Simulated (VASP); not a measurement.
# Ta18N18F (a cell with a defect) in VASP: notebook

The runs below take Ta18N18F (a cell with a defect) through relaxation of the atoms, with PBEsol.

Everything below comes from runs of VASP 6.6.1. Logs are shortened: lines on timing, memory, paths and dates and some standing lists are left out, and cuts for length are marked.

## Step 1: The cell of the first run

The cell holds a defect, 37 atoms: a = 8.969 Å, b = 8.969 Å, c = 5.792 Å, α = 90.00°, β = 90.00°, γ = 120.00°.

## Step 2: Relaxation of the atoms, PBEsol

INCAR reads:

```
PREC     = Accurate       # precision mode
ENCUT    = 520            # plane-wave cutoff, eV
EDIFF    = 1E-6           # SCF threshold, eV
ISMEAR   = 1              # smearing method
SIGMA    = 0.1            # smearing width, eV
LREAL    = Auto         
LASPH    = T              # aspherical terms in the spheres
NELM     = 80             # most SCF steps
ALGO     = Normal         # electronic algorithm
ISIF     = 2              # what is computed and relaxed
LWAVE    = F              # write WAVECAR
LCHARG   = F              # write CHGCAR
GGA      = PS             # functional
IBRION   = 2              # ionic algorithm
NSW      = 90             # ionic steps
EDIFFG   = -0.02          # ionic threshold
LUSENCCL = F
```

KPOINTS reads:

```
regular mesh
0
Gamma
  2 2 3
```

POSCAR reads:

```
Ta18N18F
1.0
    7.7675072900      4.4845723700      0.0000000000
   -7.7675072400      4.4845724600      0.0000000000
    0.0000000000      0.0000000000      5.7917586500
Ta N F
18 18 1
Direct
    0.0000000000      0.0000000000      0.0000000000
    0.3333333300      0.6666666700      0.0000000000
    0.6666666700      0.3333333300      0.0000000000
    0.0000000000      0.6666666700      0.2500000000
    0.3333333300      0.3333333300      0.2500000000
    0.6666666700      0.0000000000      0.2500000000
    0.0000000000      0.3333333300      0.2500000000
    0.3333333300      0.0000000000      0.2500000000
    0.6666666700      0.6666666700      0.2500000000
    0.0000000000      0.0000000000      0.5000000000
    0.3333333300      0.6666666700      0.5000000000
    0.6666666700      0.3333333300      0.5000000000
    0.0000000000      0.6666666700      0.7500000000
    0.3333333300      0.3333333300      0.7500000000
    0.6666666700      0.0000000000      0.7500000000
    0.0000000000      0.3333333300      0.7500000000
    0.3333333300      0.0000000000      0.7500000000
    0.6666666700      0.6666666700      0.7500000000
    0.1311380500      0.8688619500      0.0000000000
    0.4644713800      0.5355286200      0.0000000000
    0.7978047100      0.2021952900      0.0000000000
    0.0710572400      0.5355286200      0.0000000000
    0.4043905700      0.2021952900      0.0000000000
    0.7377239100      0.8688619500      0.0000000000
    0.1311380500      0.2622760900      0.0000000000
    0.4644713800      0.9289427600      0.0000000000
    0.7978047100      0.5956094300      0.0000000000
    0.1311380500      0.8688619500      0.5000000000
    0.4644713800      0.5355286200      0.5000000000
    0.7978047100      0.2021952900      0.5000000000
    0.0710572400      0.5355286200      0.5000000000
    0.4043905700      0.2021952900      0.5000000000
    0.7377239100      0.8688619500      0.5000000000
    0.1311380500      0.2622760900      0.5000000000
    0.4644713800      0.9289427600      0.5000000000
    0.7978047100      0.5956094300      0.5000000000
    0.1700280000      0.0850140000      0.2500000000
```

Potentials or basis: VASP PAW PBE potentials, release 64 (Ta_pv, N, F).

The run is started by

```sh
> cat potpaw_PBE.64/Ta_pv/POTCAR potpaw_PBE.64/N/POTCAR potpaw_PBE.64/F/POTCAR > POTCAR
> mpirun -np 1 vasp_std > vasp.out
```

OUTCAR:

```text
PREC = Accurate
   ENCUT = 520
   EDIFF = 1E-6
   ISMEAR = 1
   LREAL = Auto
   LASPH = T
   NELM = 80
   ISIF = 2
   GGA = PS
   IBRION = 2
   NSW = 90
   EDIFFG = -0.02

 ion  position               nearest neighbor table
   1  0.000  0.000  0.000-  37 1.96  24 2.04  25 2.04  19 2.04  10 2.90  10 2.90   6 3.32  15 3.32
                            17 3.32   8 3.32   4 3.32  16 3.32   7 3.32  13 3.32   9 3.32  14 3.32
   2  0.333  0.667  0.000-  22 2.04  26 2.04  20 2.04  11 2.90  11 2.90   4 3.32  13 3.32   8 3.32
                            17 3.32   6 3.32  15 3.32  16 3.32   7 3.32   9 3.32  18 3.32   5 3.32
   3  0.667  0.333  0.000-  21 2.04  23 2.04  27 2.04  12 2.90  12 2.90   7 3.32  16 3.32  15 3.32
                             6 3.32  13 3.32   8 3.32   4 3.32  17 3.32  14 3.32   5 3.32   9 3.32
   4  0.000  0.667  0.250-  19 2.15  28 2.15  22 2.15  31 2.15  27 2.15  36 2.15  13 2.90  13 2.90
                             9 2.99   8 2.99   7 2.99   2 3.32  11 3.32  10 3.32   1 3.32   3 3.32
   5  0.333  0.333  0.250-  37 1.96  32 2.15  23 2.15  34 2.15  25 2.15  29 2.15  20 2.15  14 2.90
                            14 2.90   7 2.99   8 2.99   9 2.99  10 3.32   1 3.32  12 3.32   3 3.32
   6  0.667  0.000  0.250-  21 2.15  30 2.15  24 2.15  33 2.15  26 2.15  35 2.15  15 2.90  15 2.90
                             9 2.99   7 2.99   8 2.99   1 3.32  10 3.32   3 3.32  12 3.32  11 3.32
   7  0.000  0.333  0.250-  21 2.15  30 2.15  25 2.15  34 2.15  31 2.15  22 2.15  16 2.90  16 2.90
                             5 2.99   6 2.99   4 2.99   3 3.32  12 3.32  10 3.32   1 3.32  11 3.32
   8  0.333  0.000  0.250-  37 1.96  28 2.15  19 2.15  35 2.15  26 2.15  23 2.15  32 2.15  17 2.90
                            17 2.90   5 2.99   4 2.99   6 2.99  10 3.32   1 3.32  11 3.32   2 3.32
   9  0.667  0.667  0.250-  27 2.15  36 2.15  33 2.15  24 2.15  20 2.15  29 2.15  18 2.90  18 2.90
[... 22 lines left out ...]
  22  0.071  0.536  0.000-   2 2.04   4 2.15  13 2.15   7 2.15  16 2.15
  23  0.404  0.202  0.000-   3 2.04   5 2.15  14 2.15   8 2.15  17 2.15
  24  0.738  0.869  0.000-   1 2.04   9 2.15  18 2.15  15 2.15   6 2.15
[... 10 lines left out ...]
  35  0.464  0.929  0.500-  11 2.04   8 2.15  17 2.15  15 2.15   6 2.15
  36  0.798  0.596  0.500-  12 2.04   9 2.15  18 2.15  13 2.15   4 2.15
  37  0.170  0.085  0.250-   1 1.96  10 1.96   8 1.96   5 1.96

  LATTYP: Found a hexagonal cell.
 ALAT       =     8.9691448222
 C/A-ratio  =     0.6457425724

  Lattice vectors:

 A1 = (   7.7675072900,   4.4845723700,   0.0000000000)
 A2 = (  -7.7675072400,   4.4845724600,   0.0000000000)
 A3 = (   0.0000000000,   0.0000000000,   5.7917586500)

Analysis of symmetry for initial positions (statically):
=====================================================================
 Subroutine PRICEL returns:
 Original cell was already a primitive cell.

 Routine SETGRP: Setting up the symmetry group for a
 hexagonal supercell.

 Subroutine GETGRP returns: Found  4 space group operations
 (whereof  2 operations were pure point group operations)
 out of a pool of 24 trial point group operations.

The static configuration has the point symmetry C_1h.
 The point group associated with its full space group is C_2v.

Analysis of symmetry for dynamics (positions and initial velocities):
=====================================================================
 Subroutine PRICEL returns:
 Original cell was already a primitive cell.

 Routine SETGRP: Setting up the symmetry group for a
 hexagonal supercell.

 Subroutine GETGRP returns: Found  4 space group operations
 (whereof  2 operations were pure point group operations)
 out of a pool of 24 trial point group operations.

The dynamic configuration has the point symmetry C_1h.
 The point group associated with its full space group is C_2v.

 Subroutine INISYM returns: Found  4 space group operations
 (whereof  2 operations are pure point group operations),
 and found     1 'primitive' translations

----------------------------------------------------------------------------------------

                                     Primitive cell

  volume of cell :     403.4996

  direct lattice vectors                    reciprocal lattice vectors
     7.767507290  4.484572370  0.000000000     0.064370716  0.111493349 -0.000000000
    -7.767507240  4.484572460  0.000000000    -0.064370715  0.111493350  0.000000000
     0.000000000  0.000000000  5.791758650     0.000000000 -0.000000000  0.172659128

  length of vectors
     8.969144822  8.969144824  5.791758650     0.128741431  0.128741431  0.172659128

  position of ions in fractional coordinates (direct lattice)
     0.000000000  0.000000000  0.000000000
     0.333333330  0.666666670  0.000000000
     0.666666670  0.333333330  0.000000000
     0.000000000  0.666666670  0.250000000
     0.333333330  0.333333330  0.250000000
[... 103 lines left out ...]
  0.000000  0.500000  0.000000      2.000000
  0.000000  0.000000  0.333333      2.000000
  0.500000  0.000000  0.333333      2.000000
  0.000000  0.500000  0.333333      4.000000
   k-points           NKPTS =      6   k-points in BZ     NKDIM =      6   number of bands    NBANDS=    177
   number of dos      NEDOS =    301   number of ions     NIONS =     37
   total plane-waves  NPLWV = 235200
   dimension x,y,z NGX =    70 NGY =   70 NGZ =   48
   dimension x,y,z NGXF=   140 NGYF=  140 NGZF=   96
   ions per type =              18  18   1
   NGX,Y,Z   is equivalent  to a cutoff of  12.97, 12.97, 13.78 a.u.
   NGXF,Y,Z  is equivalent  to a cutoff of  25.95, 25.95, 27.56 a.u.
 SYSTEM =  unknown system
   PREC   = accura    normal or accurate (medium, high low for compatibility)
   ISTART =      0    job   : 0-new  1-cont  2-samecut
   ICHARG =      2    charge: 1-file 2-atom 10-const
   ISPIN  =      1    spin polarized calculation?
   LNONCOLLINEAR =      F non collinear calculations
   LSORBIT =      F    spin-orbit coupling
   LASPH  =      T    aspherical Exc in radial PAW
   ENCUT  =  520.0 eV  38.22 Ry    6.18 a.u.  16.68 16.68 10.77*2*pi/ulx,y,z
   NELM   =     80;   NELMIN=  2; NELMDL= -5     # of ELM steps
   EDIFF  = 0.1E-05   stopping-criterion for ELM
   LREAL  =      T    real-space projection
   EDIFFG = -.2E-01   stopping-criterion for IOM
   NSW    =     90    number of steps for IOM
   IBRION =      2    ionic relax: 0-MD 1-quasi-New 2-CG
   NFREE  =      1    steps in history (QN), initial steepest desc. (CG)
   ISIF   =      2    stress and relaxation
   ISYM   =      2    0-nonsym 1-usesym 2-fastsym
   POTIM  = 0.5000    time-step for ionic-motion
   TEBEG  =    0.0;   TEEND  =   0.0 temperature during run
   PSTRESS=    0.0 pullay stress
   NELECT =     295.0000    total number of electrons
   NUPDOWN=      -1.0000    fix difference up-down
   EMIN   =  10.00;   EMAX   =-10.00  energy-range for DOS
   EFERMI =   0.00;   METHOD = LEGACY
   ISMEAR =     1;   SIGMA  =   0.10  broadening in eV -4-tet -1-fermi 0-gaus
   EFERMI_NEDOS =   21; number of points for ismear=-14 and -15
   IALGO  =     38    algorithm
   IMIX   =      4    mixing-type and parameters
     AMIX     =   0.40;   BMIX     =  1.00
     AMIX_MAG =   1.60;   BMIX_MAG =  1.00
  volume/ion in A,a.u.               =      10.91        73.59
  Fermi-wavevector in a.u.,A,eV,Ry     =   1.474804  2.786976 29.593328  2.175048
  Thomas-Fermi vector in A             =   2.589531
   LORBIT       =      0    0 simple, 1 ext, 2 COOP (PROOUT), +10 PAW based schemes
   GGA     = PS    functional components
   LHFCALC =     F    Hartree Fock is set to
   AEXX    =    0.0000 exact exchange contribution
   IVDW    =     0    specifies the selected vdW correction
   LEPSILON=     F    determine dielectric tensor
   LRPA    =     F    only Hartree local field effects (RPA)
 conjugate gradient relaxation of ions
 non-spin polarized calculation
 Methfessel and Paxton  Order N= 1 SIGMA  =   0.10
  energy-cutoff  :      520.00
  volume of cell :      403.50
 maximum number of plane-waves:     10872
 NGX is ok and might be reduce to    70
   NGX = 33   NGY = 33   NGZ = 21

--------------------------------------- Ionic step        1  -------------------------------------------

 number of electron     294.9999986 magnetization

 Free energy of the ion-electron system (eV)
  ---------------------------------------------------
  ext. energy  EPLUGINS =         0.00000000
  ---------------------------------------------------
  free energy    TOTEN  =      -429.84965124 eV

  energy without entropy =     -429.84530427  energy(sigma->0) =     -429.84820225

------------------------ aborting loop because EDIFF is reached ----------------------------------------

  FORCE on cell =-STRESS in cart. coord.  units (eV):
  Direction    XX          YY          ZZ          XY          YZ          ZX
  --------------------------------------------------------------------------------------
  -------------------------------------------------------------------------------------
  Total       20.4234484     23.0604426     15.2373273      2.2837040      0.0000000      0.0000000
  in kB       81.0954509     91.5661723     60.5029036      9.0679108      0.0000000      0.0000000
  external PRESSURE =      77.7215089 kB  Pullay stress =       0.0000000 kB
[... 194 lines left out ...]
  FREE ENERGIE OF THE ION-ELECTRON SYSTEM (eV)
  ---------------------------------------------------
  free  energy   TOTEN  =      -431.1390171828 eV

  energy  without entropy=     -431.1254293078  energy(sigma->0) =     -431.13448789

[... ionic steps 4 to 11 ...]

--------------------------------------- Ionic step       12  -------------------------------------------

 number of electron     294.9999995 magnetization

------------------------ aborting loop because EDIFF is reached ----------------------------------------
[... 137 lines left out ...]
--------------------------------------- Ionic step       14  -------------------------------------------

 number of electron     294.9999995 magnetization

 Free energy of the ion-electron system (eV)
  ---------------------------------------------------
  ext. energy  EPLUGINS =         0.00000000
  ---------------------------------------------------
  free energy    TOTEN  =      -431.30264717 eV

  energy without entropy =     -431.29165908  energy(sigma->0) =     -431.29898448

 E-fermi :   8.5854     XC(G=0): -13.3126

 val. band max:        8.5685233658   @ k =   0.0000   0.5000   0.0000
 cond. band min:       8.5949815337   @ k =   0.0000   0.5000   0.3333
 fundamental gap:      0.0264581679
 Fermi energy:         8.5853680421

 k-point     1 :       0.0000    0.0000    0.0000
  band No.  band energies     occupation
      1     -28.1424      2.00000
      2     -28.1221      2.00000
      3     -28.0726      2.00000
      4     -28.0126      2.00000
      5     -27.9556      2.00000
      6     -27.9323      2.00000
[... 961 lines left out ...]
    158       9.8056     -0.00000
    159       9.8591     -0.00000
 [bands above 159 left out]

------------------------ aborting loop because EDIFF is reached ----------------------------------------

  FORCE on cell =-STRESS in cart. coord.  units (eV):
  Direction    XX          YY          ZZ          XY          YZ          ZX
  --------------------------------------------------------------------------------------
  -------------------------------------------------------------------------------------
  Total       15.6321737     17.7820913     14.1145481      1.8618832      0.0000000      0.0000000
  in kB       62.0707216     70.6074060     56.0446806      7.3929856      0.0000000      0.0000000
  external PRESSURE =      62.9076027 kB  Pullay stress =       0.0000000 kB
[... 52 lines left out ...]
  FREE ENERGIE OF THE ION-ELECTRON SYSTEM (eV)
  ---------------------------------------------------
  free  energy   TOTEN  =      -431.3026471743 eV

  energy  without entropy=     -431.2916590825  energy(sigma->0) =     -431.29898448

 reached required accuracy - stopping structural energy minimisation
```

Wall time 34 min (1 × NVIDIA H100 80GB with 1 thread of AMD EPYC 7R13 (Zen 3), shared host); peak memory 1.7 GiB.

What came out:

| Property | Result |
| --- | --- |
| Free energy | -431.3026 eV |
| Energy gained by relaxing | 39.3 meV/atom |
| Ionic steps | 14 |
| Pressure after relaxing | 6.3 GPa |
| Largest force after relaxing | 0.017 eV/Å |
| Band gap on the k mesh | zero (an odd number of electrons rules out a gap without spin polarisation) |

Forces on the atoms (eV/Å):
```
Ta   0.007  0.012  0.009
Ta  -0.001 -0.001 -0.003
Ta  -0.001 -0.001 -0.005
Ta   0.008  0.002  0.000
Ta   0.007 -0.013  0.000
Ta   0.004 -0.003  0.000
Ta  -0.002  0.008  0.000
Ta  -0.015  0.000  0.000
Ta  -0.005  0.002  0.000
Ta   0.007  0.012 -0.009
Ta  -0.001 -0.001  0.003
Ta  -0.001 -0.001  0.005
Ta  -0.004  0.003  0.000
Ta  -0.001 -0.011  0.000
Ta   0.008  0.007  0.000
Ta   0.005 -0.002  0.000
Ta  -0.009 -0.007  0.000
Ta   0.002  0.011  0.000
N    0.000 -0.006  0.003
N    0.002  0.004 -0.001
N    0.001 -0.001 -0.005
N    0.000  0.001  0.000
N    0.003  0.006  0.003
N   -0.007 -0.012  0.001
N   -0.005 -0.003  0.003
N    0.002  0.004 -0.001
N   -0.001  0.000 -0.005
N    0.000 -0.006 -0.003
N    0.002  0.004  0.001
N    0.001 -0.001  0.005
N    0.000  0.001  0.000
N    0.003  0.006 -0.003
N   -0.007 -0.012 -0.001
N   -0.005 -0.003 -0.003
N    0.002  0.004  0.001
N   -0.001  0.000  0.005
F    0.000  0.000  0.000
```

Step by step:
```tsv
step	energy change (eV)	largest force (eV/Å)	pressure (GPa)
1	0.0000	5.8621	7.77
2	0.6876	6.8757	8.84
3	-1.2894	1.1955	6.60
4	-1.4181	0.7008	6.37
5	-1.4242	0.5068	6.38
6	-1.4430	0.1821	6.33
7	-1.4431	0.1745	6.33
8	-1.4491	0.0592	6.32
9	-1.4495	0.1223	6.32
10	-1.4521	0.0458	6.30
11	-1.4523	0.0598	6.30
12	-1.4528	0.0399	6.29
13	-1.4529	0.0327	6.29
14	-1.4530	0.0166	6.29
```

Final structure:
```
Ta N F
1.0
     7.76751    4.48457    0.00000
    -7.76751    4.48457    0.00000
     0.00000    0.00000    5.79176
Ta N F
18 18 1
Direct
  0.98707 0.99354 0.98350
  0.33264 0.66632 0.99923
  0.66953 0.33476 0.99949
  0.00123 0.66826 0.25000
  0.34548 0.34868 0.25000
  0.66813 0.99965 0.25000
  0.00124 0.33298 0.25000
  0.34548 0.99680 0.25000
  0.66813 0.66848 0.25000
  0.98707 0.99354 0.51650
  0.33264 0.66632 0.50077
  0.66953 0.33476 0.50051
  0.00047 0.66566 0.75000
  0.33445 0.33330 0.75000
  0.66616 0.99985 0.75000
  0.00047 0.33480 0.75000
  0.33445 0.00115 0.75000
  0.66616 0.66631 0.75000
  0.12936 0.86659 0.99423
  0.46584 0.53720 0.99789
  0.79892 0.20142 0.99987
  0.07040 0.53520 0.00129
  0.40929 0.20464 0.00235
  0.73000 0.86500 0.99950
  0.12936 0.26277 0.99423
  0.46584 0.92864 0.99789
  0.79892 0.59750 0.99987
  0.12936 0.86659 0.50577
  0.46584 0.53720 0.50211
  0.79892 0.20142 0.50013
  0.07040 0.53520 0.49871
  0.40929 0.20464 0.49765
  0.73000 0.86500 0.50050
  0.12936 0.26277 0.50577
  0.46584 0.92864 0.50211
  0.79892 0.59750 0.50013
  0.16388 0.08194 0.25000
```

Levels at points of the mesh, in eV from the Fermi level:
```tsv
k point	band 144	band 145	band 146	band 147	band 148	band 149	band 150	band 151
(0.00, 0.00, 0.00)	-1.87	-1.63	-1.26	-1.08	-0.08	0.37	0.68	1.13
(0.50, 0.00, 0.00)	-1.63	-1.53	-1.25	-0.30	0.37	0.42	0.63	0.92
(0.00, 0.50, 0.00)	-1.69	-1.32	-0.77	-0.50	-0.02	0.63	0.81	0.88
```

Caveat: the k points lie up to 0.40 Å⁻¹ apart, too coarse for converged energies and pressures of a metal; the PAW data sets were made with another functional, which shifts forces and pressure a little; spin-orbit coupling is left out, which moves the levels of the heavy elements; an odd number of electrons without spin polarisation forces a metal; a magnetic or distorted state may lie lower.

(Continued in part 2 of 2.)

The gap in the log of VASP goes by the Fermi energy; the results here count the filled bands.